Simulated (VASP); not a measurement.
# LaSb (Fm-3m) in VASP: a series of runs

LaSb is run at these levels: PBEsol; tasks: relaxation of cell and atoms, single point.

Everything below comes from runs of VASP 6.6.1. Logs are shortened: lines on timing, memory, paths and dates and some standing lists are left out, and cuts for length are marked.

## Step 1: The cell of the first run

It takes space group Fm-3m (No. 225, cubic). The conventional cell has a = 6.490 Å, b = 6.490 Å, c = 6.490 Å, α = 90.00°, β = 90.00°, γ = 90.00°. Within 4.3 Å of La (site symmetry m-3m) lie 6 Sb at 3.25 Å. Sb (site symmetry m-3m) has 6 La at 3.25 Å within 4.3 Å.

## Step 2: Relaxation of cell and atoms, PBEsol

Input file INCAR:

```
SYSTEM = LaSb
PREC = Accurate
ENCUT = 500
EDIFF = 1E-7
ISMEAR = 0
SIGMA = 0.1
LREAL = .False.
LASPH = .True.
NELM = 200
ALGO = Normal
ISIF = 3
LWAVE = .False.
LCHARG = .False.
GGA = PS
IBRION = 2
NSW = 100
EDIFFG = -0.002
GGA_COMPAT = .False.
NELMIN = 4
LMAXMIX = 6
```

Input file KPOINTS:

```
regular mesh
0
Gamma
  12 12 12
  0 0 0
```

Input file POSCAR:

```
LaSb
1.0
    0.0000000000      3.2450000000      3.2450000000
    3.2450000000      0.0000000000      3.2450000000
    3.2450000000      3.2450000000      0.0000000000
La Sb
1 1
Direct
    0.0000000000      0.0000000000      0.0000000000
    0.5000000000      0.5000000000      0.5000000000
```

Potentials or basis: VASP PAW PBE potentials, release 64 (La, Sb).

Run with:

```
$ cat potpaw_PBE.64/La/POTCAR potpaw_PBE.64/Sb/POTCAR > POTCAR
$ mpirun -np 1 vasp_std > vasp.out
```

OUTCAR:

```text
SYSTEM = LaSb
   PREC = Accurate
   ENCUT = 500
   EDIFF = 1E-7
   ISMEAR = 0
   LREAL = .False.
   LASPH = .True.
   NELM = 200
   ISIF = 3
   GGA = PS
   IBRION = 2
   NSW = 100
   EDIFFG = -0.002
   NELMIN = 4

 ion  position               nearest neighbor table
   1  0.000  0.000  0.000-   2 3.25   2 3.25   2 3.25   2 3.25   2 3.25   2 3.25
   2  0.500  0.500  0.500-   1 3.25   1 3.25   1 3.25   1 3.25   1 3.25   1 3.25

  LATTYP: Found a face centered cubic cell.
 ALAT       =     6.4900000000

  Lattice vectors:

 A1 = (   0.0000000000,   3.2450000000,   3.2450000000)
 A2 = (   3.2450000000,   0.0000000000,   3.2450000000)
 A3 = (   3.2450000000,   3.2450000000,   0.0000000000)

Analysis of symmetry for initial positions (statically):
=====================================================================
 Subroutine PRICEL returns:
 Original cell was already a primitive cell.

 Routine SETGRP: Setting up the symmetry group for a
 face centered cubic supercell.

 Subroutine GETGRP returns: Found 48 space group operations
 (whereof 48 operations were pure point group operations)
 out of a pool of 48 trial point group operations.

The static configuration has the point symmetry O_h .

Analysis of symmetry for dynamics (positions and initial velocities):
=====================================================================
 Subroutine PRICEL returns:
 Original cell was already a primitive cell.

 Routine SETGRP: Setting up the symmetry group for a
 face centered cubic supercell.

 Subroutine GETGRP returns: Found 48 space group operations
 (whereof 48 operations were pure point group operations)
 out of a pool of 48 trial point group operations.

The dynamic configuration has the point symmetry O_h .

 Subroutine INISYM returns: Found 48 space group operations
 (whereof 48 operations are pure point group operations),
 and found     1 'primitive' translations

----------------------------------------------------------------------------------------

                                     Primitive cell

  volume of cell :      68.3399

  direct lattice vectors                    reciprocal lattice vectors
     0.000000000  3.245000000  3.245000000    -0.154083205  0.154083205  0.154083205
     3.245000000  0.000000000  3.245000000     0.154083205 -0.154083205  0.154083205
     3.245000000  3.245000000  0.000000000     0.154083205  0.154083205 -0.154083205

  length of vectors
     4.589123010  4.589123010  4.589123010     0.266879940  0.266879940  0.266879940

  position of ions in fractional coordinates (direct lattice)
     0.000000000  0.000000000  0.000000000
     0.500000000  0.500000000  0.500000000

  ion indices of the primitive-cell ions
   primitive index   ion index
                 1           1
                 2           2

----------------------------------------------------------------------------------------

 KPOINTS: regular mesh

Automatic generation of k-mesh.
 Grid dimensions read from file:
 generate k-points for:   12   12   12

 Generating k-lattice:

  Cartesian coordinates                     Fractional coordinates (reciprocal lattice)
    -0.012840267  0.012840267  0.012840267     0.083333333  0.000000000  0.000000000
     0.012840267 -0.012840267  0.012840267     0.000000000  0.083333333  0.000000000
     0.012840267  0.012840267 -0.012840267     0.000000000  0.000000000  0.083333333

  Length of vectors
     0.022239995  0.022239995  0.022239995

  Shift w.r.t. Gamma in fractional coordinates (k-lattice)
     0.000000000  0.000000000  0.000000000

 Subroutine IBZKPT returns following result:
 ===========================================

 Found     72 irreducible k-points:

 Following reciprocal coordinates:
            Coordinates               Weight
  0.000000  0.000000  0.000000      1.000000
  0.083333  0.000000  0.000000      8.000000
  0.166667  0.000000  0.000000      8.000000
  0.250000  0.000000  0.000000      8.000000
  0.333333  0.000000  0.000000      8.000000
  0.416667  0.000000  0.000000      8.000000
[... 16 lines left out ...]
  0.500000  0.166667  0.000000     24.000000
 -0.416667  0.166667  0.000000     24.000000
 [... further k-points ...]
   k-points           NKPTS =     72   k-points in BZ     NKDIM =     72   number of bands    NBANDS=     12
   number of dos      NEDOS =    301   number of ions     NIONS =      2
   total plane-waves  NPLWV =  46656
   dimension x,y,z NGX =    36 NGY =   36 NGZ =   36
   dimension x,y,z NGXF=    72 NGYF=   72 NGZF=   72
   ions per type =               1   1
   NGX,Y,Z   is equivalent  to a cutoff of  13.04, 13.04, 13.04 a.u.
   NGXF,Y,Z  is equivalent  to a cutoff of  26.08, 26.08, 26.08 a.u.
 SYSTEM =  LaSb
   PREC   = accura    normal or accurate (medium, high low for compatibility)
   ISTART =      0    job   : 0-new  1-cont  2-samecut
   ICHARG =      2    charge: 1-file 2-atom 10-const
   ISPIN  =      1    spin polarized calculation?
   LNONCOLLINEAR =      F non collinear calculations
   LSORBIT =      F    spin-orbit coupling
   LASPH  =      T    aspherical Exc in radial PAW
   ENCUT  =  500.0 eV  36.75 Ry    6.06 a.u.   8.37  8.37  8.37*2*pi/ulx,y,z
   NELM   =    200;   NELMIN=  4; NELMDL= -5     # of ELM steps
   EDIFF  = 0.1E-06   stopping-criterion for ELM
   LREAL  =      F    real-space projection
   EDIFFG = -.2E-02   stopping-criterion for IOM
   NSW    =    100    number of steps for IOM
   IBRION =      2    ionic relax: 0-MD 1-quasi-New 2-CG
   NFREE  =      1    steps in history (QN), initial steepest desc. (CG)
   ISIF   =      3    stress and relaxation
   ISYM   =      2    0-nonsym 1-usesym 2-fastsym
   POTIM  = 0.5000    time-step for ionic-motion
   TEBEG  =    0.0;   TEEND  =   0.0 temperature during run
   PSTRESS=    0.0 pullay stress
   NELECT =      16.0000    total number of electrons
   NUPDOWN=      -1.0000    fix difference up-down
   EMIN   =  10.00;   EMAX   =-10.00  energy-range for DOS
   EFERMI =   0.00;   METHOD = LEGACY
   ISMEAR =     0;   SIGMA  =   0.10  broadening in eV -4-tet -1-fermi 0-gaus
   EFERMI_NEDOS =   21; number of points for ismear=-14 and -15
   IALGO  =     38    algorithm
   IMIX   =      4    mixing-type and parameters
     AMIX     =   0.40;   BMIX     =  1.00
     AMIX_MAG =   1.60;   BMIX_MAG =  1.00
  volume/ion in A,a.u.               =      34.17       230.59
  Fermi-wavevector in a.u.,A,eV,Ry     =   1.008998  1.906729 13.851767  1.018076
  Thomas-Fermi vector in A             =   2.141899
   LORBIT       =      0    0 simple, 1 ext, 2 COOP (PROOUT), +10 PAW based schemes
   GGA     = PS    functional components
   LHFCALC =     F    Hartree Fock is set to
   AEXX    =    0.0000 exact exchange contribution
   IVDW    =     0    specifies the selected vdW correction
   LEPSILON=     F    determine dielectric tensor
   LRPA    =     F    only Hartree local field effects (RPA)
 conjugate gradient relaxation of ions
 non-spin polarized calculation
 Gauss-broadening in eV      SIGMA  =   0.10
  energy-cutoff  :      500.00
  volume of cell :       68.34
 maximum number of plane-waves:      1807
 NGX is ok and might be reduce to    36
   NGX = 17   NGY = 17   NGZ = 17

--------------------------------------- Ionic step        1  -------------------------------------------

 number of electron      15.9999999 magnetization

 Free energy of the ion-electron system (eV)
  ---------------------------------------------------
  ext. energy  EPLUGINS =         0.00000000
  ---------------------------------------------------
  free energy    TOTEN  =       -12.40875307 eV

  energy without entropy =      -12.40758357  energy(sigma->0) =      -12.40816832

------------------------ aborting loop because EDIFF is reached ----------------------------------------

  FORCE on cell =-STRESS in cart. coord.  units (eV):
  Direction    XX          YY          ZZ          XY          YZ          ZX
  --------------------------------------------------------------------------------------
  -------------------------------------------------------------------------------------
  Total       -0.4183554     -0.4183554     -0.4183554      0.0000000      0.0000000      0.0000000
  in kB       -9.8080316     -9.8080316     -9.8080316      0.0000000      0.0000000      0.0000000
  external PRESSURE =      -9.8080316 kB  Pullay stress =       0.0000000 kB
[... 57 lines left out ...]
  energy  without entropy=      -12.4093856866  energy(sigma->0) =      -12.40997661

--------------------------------------- Ionic step        3  -------------------------------------------

 number of electron      15.9999999 magnetization

 Free energy of the ion-electron system (eV)
  ---------------------------------------------------
  ext. energy  EPLUGINS =         0.00000000
  ---------------------------------------------------
  free energy    TOTEN  =       -12.41249752 eV

  energy without entropy =      -12.41132207  energy(sigma->0) =      -12.41190979

 E-fermi :   6.7571     XC(G=0):  -9.6075

 val. band max:        6.7119465365   @ k =   0.0833   0.0000   0.0000
 cond. band min:       6.7997944790   @ k =   0.0833   0.0833   0.0000
 fundamental gap:      0.0878479425
 Fermi energy:         6.7571220838

 k-point     1 :       0.0000    0.0000    0.0000
  band No.  band energies     occupation
      1     -25.6943      2.00000
      2      -9.3171      2.00000
      3      -9.3171      2.00000
      4      -9.3171      2.00000
      5      -2.2582      2.00000
      6       6.9805      0.00158
      7       6.9805      0.00158
      8       6.9805      0.00158
      9       7.9805      0.00000
     10       7.9805      0.00000
     11       7.9805      0.00000
     12       8.7338      0.00000
[... 331 lines left out ...]
 k-point    24 :      -0.4167    0.1667    0.0000
  band No.  band energies     occupation
      1     -25.6716      2.00000
      2      -9.6470      2.00000
      3      -9.3943      2.00000
      4      -9.3442      2.00000
      5      -1.0374      2.00000
      6       3.8051      2.00000
      7       5.1935      2.00000
      8       5.2002      2.00000
      9       8.6234      0.00000
     10       8.8377      0.00000
     11       8.8992      0.00000
     12       9.1025      0.00000

 [... further k-points ...]

------------------------ aborting loop because EDIFF is reached ----------------------------------------

  FORCE on cell =-STRESS in cart. coord.  units (eV):
  Direction    XX          YY          ZZ          XY          YZ          ZX
  --------------------------------------------------------------------------------------
  -------------------------------------------------------------------------------------
  Total        0.0004745      0.0004745      0.0004745      0.0000000     -0.0000000      0.0000000
  in kB        0.0113246      0.0113246      0.0113246      0.0000000     -0.0000000      0.0000000
  external PRESSURE =       0.0113246 kB  Pullay stress =       0.0000000 kB
[... 17 lines left out ...]
  FREE ENERGIE OF THE ION-ELECTRON SYSTEM (eV)
  ---------------------------------------------------
  free  energy   TOTEN  =       -12.4124975216 eV

  energy  without entropy=      -12.4113220683  energy(sigma->0) =      -12.41190979

 reached required accuracy - stopping structural energy minimisation
```

It took 5.3 min on 1 thread of Intel Xeon 8481C, shared host; peak memory 0.27 GiB.

Results:

```yaml
Free_energy: -12.4125 eV
Relaxed_volume: 33.57 Å³/atom
Relaxed_cell: a = 4.562 Å, b = 4.562 Å, c = 4.562 Å, α = 60.00°, β = 60.00°, γ = 60.00°
Space_group_after_relaxing_to_0.1_Å: Fm-3m (No. 225)
Energy_gained_by_relaxing: 1.9 meV/atom
Ionic_steps: 3
Pressure_after_relaxing: 0.0 GPa
Band_gap_on_the_k_mesh: zero (bands 8 and 9 overlap by 0.51 eV)
```

Step by step:
```
step  energy change (eV)  largest force (eV/Å)  pressure (GPa)  volume (Å³)
   1              0.0000                0.0000           -0.98        68.34
   2             -0.0018                0.0000            0.75        66.29
   3             -0.0037                0.0000            0.00        67.14
```

Final structure:
```yaml
crystal:
  lattice:
    - [0.00000, 3.22582, 3.22582]
    - [3.22582, 0.00000, 3.22582]
    - [3.22582, 3.22582, 0.00000]
  atoms:
    - { symbol: La, position: [0.00000, 0.00000, 0.00000] }
    - { symbol: Sb, position: [0.50000, 0.50000, 0.50000] }
```

Caveat: the PAW data sets were made with another functional, which shifts forces and pressure a little; spin-orbit coupling is left out, which moves the levels of the heavy elements.

## Step 3: Single point, PBEsol

This run uses another cell than the first one, of 33.54 Å³/atom.

Input file INCAR:

```
SYSTEM = LaSb
PREC = Accurate ; ENCUT = 500
EDIFF = 1E-6 ; ISMEAR = 0
SIGMA = 0.1 ; LREAL = .False.
LASPH = .True. ; NELM = 200
ALGO = Normal ; ISIF = 2
LWAVE = .False. ; LCHARG = .False.
GGA = PS ; NBANDS = 15
GGA_COMPAT = .False. ; LMAXMIX = 6
```

Input file KPOINTS:

```
Automatic mesh
0
Gamma
  12 12 12
  0 0 0
```

Input file POSCAR:

```
LaSb
1.0
    0.0000000000      3.2250336033      3.2250336033
    3.2250336033      0.0000000000      3.2250336033
    3.2250336033      3.2250336033      0.0000000000
La Sb
1 1
Direct
    0.0000000000      0.0000000000      0.0000000000
    0.5000000000      0.5000000000      0.5000000000
```

Potentials or basis: VASP PAW PBE potentials, release 64 (La, Sb).

Run with:

```
$ cat potpaw_PBE.64/La/POTCAR potpaw_PBE.64/Sb/POTCAR > POTCAR
$ mpirun -np 1 vasp_std > vasp.out
```

OUTCAR:

```text
SYSTEM = LaSb
   PREC = Accurate
   ENCUT = 500
   EDIFF = 1E-6
   ISMEAR = 0
   LREAL = .False.
   LASPH = .True.
   NELM = 200
   ISIF = 2
   GGA = PS

 ion  position               nearest neighbor table
   1  0.000  0.000  0.000-   2 3.23   2 3.23   2 3.23   2 3.23   2 3.23   2 3.23
   2  0.500  0.500  0.500-   1 3.23   1 3.23   1 3.23   1 3.23   1 3.23   1 3.23

  LATTYP: Found a face centered cubic cell.
 ALAT       =     6.4500672066

  Lattice vectors:

 A1 = (   0.0000000000,   3.2250336033,   3.2250336033)
 A2 = (   3.2250336033,   0.0000000000,   3.2250336033)
 A3 = (   3.2250336033,   3.2250336033,   0.0000000000)

Analysis of symmetry for initial positions (statically):
=====================================================================
 Subroutine PRICEL returns:
 Original cell was already a primitive cell.

 Routine SETGRP: Setting up the symmetry group for a
 face centered cubic supercell.

 Subroutine GETGRP returns: Found 48 space group operations
 (whereof 48 operations were pure point group operations)
 out of a pool of 48 trial point group operations.

The static configuration has the point symmetry O_h .

Analysis of symmetry for dynamics (positions and initial velocities):
[... 180 lines left out ...]
     12       8.7370      0.00000
     13       8.7370      0.00000
     14       8.8190      0.00000
[... 401 lines left out ...]
      2      -9.6386      2.00000
      3      -9.3851      2.00000
      4      -9.3349      2.00000
      5      -1.0302      2.00000
      6       3.8105      2.00000
      7       5.1994      2.00000
      8       5.2065      2.00000
      9       8.6318      0.00000
     10       8.8468      0.00000
     11       8.9084      0.00000
     12       9.1122      0.00000
     13       9.1454      0.00000
     14       9.2082      0.00000
     15       9.2371      0.00000

 [... further k-points ...]

------------------------ aborting loop because EDIFF is reached ----------------------------------------

  FORCE on cell =-STRESS in cart. coord.  units (eV):
  Direction    XX          YY          ZZ          XY          YZ          ZX
  --------------------------------------------------------------------------------------
  -------------------------------------------------------------------------------------
  Total        0.0168016      0.0168016      0.0168016      0.0000000      0.0000000     -0.0000000
  in kB        0.4012616      0.4012616      0.4012616      0.0000000      0.0000000     -0.0000000
  external PRESSURE =       0.4012616 kB  Pullay stress =       0.0000000 kB

 VOLUME and BASIS-vectors are now :
 -----------------------------------------------------------------------------
  energy-cutoff  :      500.00
  volume of cell :       67.09
      direct lattice vectors                 reciprocal lattice vectors
     0.000000000  3.225033603  3.225033603    -0.155037144  0.155037144  0.155037144
     3.225033603  0.000000000  3.225033603     0.155037144 -0.155037144  0.155037144
     3.225033603  3.225033603  0.000000000     0.155037144  0.155037144 -0.155037144

 POSITION                                       TOTAL-FORCE (eV/Angst)
 -----------------------------------------------------------------------------------
      0.00000      0.00000      0.00000         0.000000      0.000000      0.000000
      3.22503      3.22503      3.22503        -0.000000     -0.000000     -0.000000
 -----------------------------------------------------------------------------------
    total drift:                                0.000000      0.000000      0.000000

  FREE ENERGIE OF THE ION-ELECTRON SYSTEM (eV)
  ---------------------------------------------------
  free  energy   TOTEN  =       -12.4124018696 eV

  energy  without entropy=      -12.4112261951  energy(sigma->0) =      -12.41181403
```

OSZICAR:

```text
N       E                     dE             d eps       ncg     rms          rms(c)
DAV:   1     0.129734005142E+03    0.12973E+03   -0.53204E+03  2160   0.123E+03
DAV:   2     0.259240253563E+00   -0.12947E+03   -0.11889E+03  2853   0.188E+02
DAV:   3    -0.118885485335E+02   -0.12148E+02   -0.11878E+02  3122   0.957E+01
DAV:   4    -0.124843475588E+02   -0.59580E+00   -0.59380E+00  4052   0.163E+01
DAV:   5    -0.124980385598E+02   -0.13691E-01   -0.13684E-01  2691   0.245E+00    0.345E+00
DAV:   6    -0.124242524289E+02    0.73786E-01   -0.13442E-01  3215   0.172E+00    0.218E+00
DAV:   7    -0.124100768587E+02    0.14176E-01   -0.73519E-02  3671   0.160E+00    0.660E-01
DAV:   8    -0.124117177205E+02   -0.16409E-02   -0.16570E-02  3564   0.985E-01    0.145E-01
DAV:   9    -0.124119090338E+02   -0.19131E-03   -0.21053E-03  4100   0.367E-01    0.100E-01
DAV:  10    -0.124122926206E+02   -0.38359E-03   -0.13543E-03  3154   0.281E-01    0.339E-02
DAV:  11    -0.124123297803E+02   -0.37160E-04   -0.29546E-04  4195   0.146E-01    0.374E-02
DAV:  12    -0.124123827151E+02   -0.52935E-04   -0.14009E-04  2469   0.736E-02    0.195E-02
DAV:  13    -0.124124001760E+02   -0.17461E-04   -0.92992E-05  4006   0.569E-02    0.116E-02
DAV:  14    -0.124124017070E+02   -0.15310E-05   -0.10415E-05  3660   0.218E-02    0.445E-03
DAV:  15    -0.124124018696E+02   -0.16258E-06   -0.29748E-06  2510   0.956E-03
   1 F= -.12412402E+02 E0= -.12411814E+02  d E =-.117567E-02
```

stdout:

```text
POSCAR found type information on POSCAR LaSb
 POSCAR found :  2 types and       2 ions
 scaLAPACK will be used
 -----------------------------------------------------------------------------
|                                                                             |
|                                                                             |
|     You enforced a specific xc type in the INCAR file but a different       |
|     I HOPE YOU KNOW WHAT YOU ARE DOING!                                     |
|                                                                             |
 -----------------------------------------------------------------------------

 LDA part: xc-table for (Slater+PW92), standard interpolation
 POSCAR, INCAR and KPOINTS ok, starting setup
 FFT: planning ... GRIDC
 FFT: planning ... GRID_SOFT
 FFT: planning ... GRID
 WAVECAR not read
 entering main loop
```

It took 2.9 min on 1 thread of Intel Xeon 8481C, shared host; peak memory 0.27 GiB.

What came out:

```
Free energy            : -12.4124 eV
Pressure               : 0.0 GPa
Band gap on the k mesh : zero (bands 8 and 9 overlap by 0.51 eV)
```

Levels at points of the mesh, in eV from the Fermi level:
```tsv
k point	band 5	band 6	band 7	band 8	band 9	band 10	band 11	band 12
(0.00, 0.00, 0.00)	-9.02	0.22	0.22	0.22	1.22	1.22	1.22	1.97
(0.50, 0.00, 0.00)	-7.63	-3.32	-1.70	-1.70	1.90	2.18	2.18	2.39
(0.50, 0.50, 0.00)	-8.43	-1.52	-0.36	-0.27	-0.27	2.25	2.28	2.34
```

Caveat: the PAW data sets were made with another functional, which shifts forces and pressure a little; spin-orbit coupling is left out, which moves the levels of the heavy elements.

The gap in the log of VASP goes by the Fermi energy; the results here count the filled bands.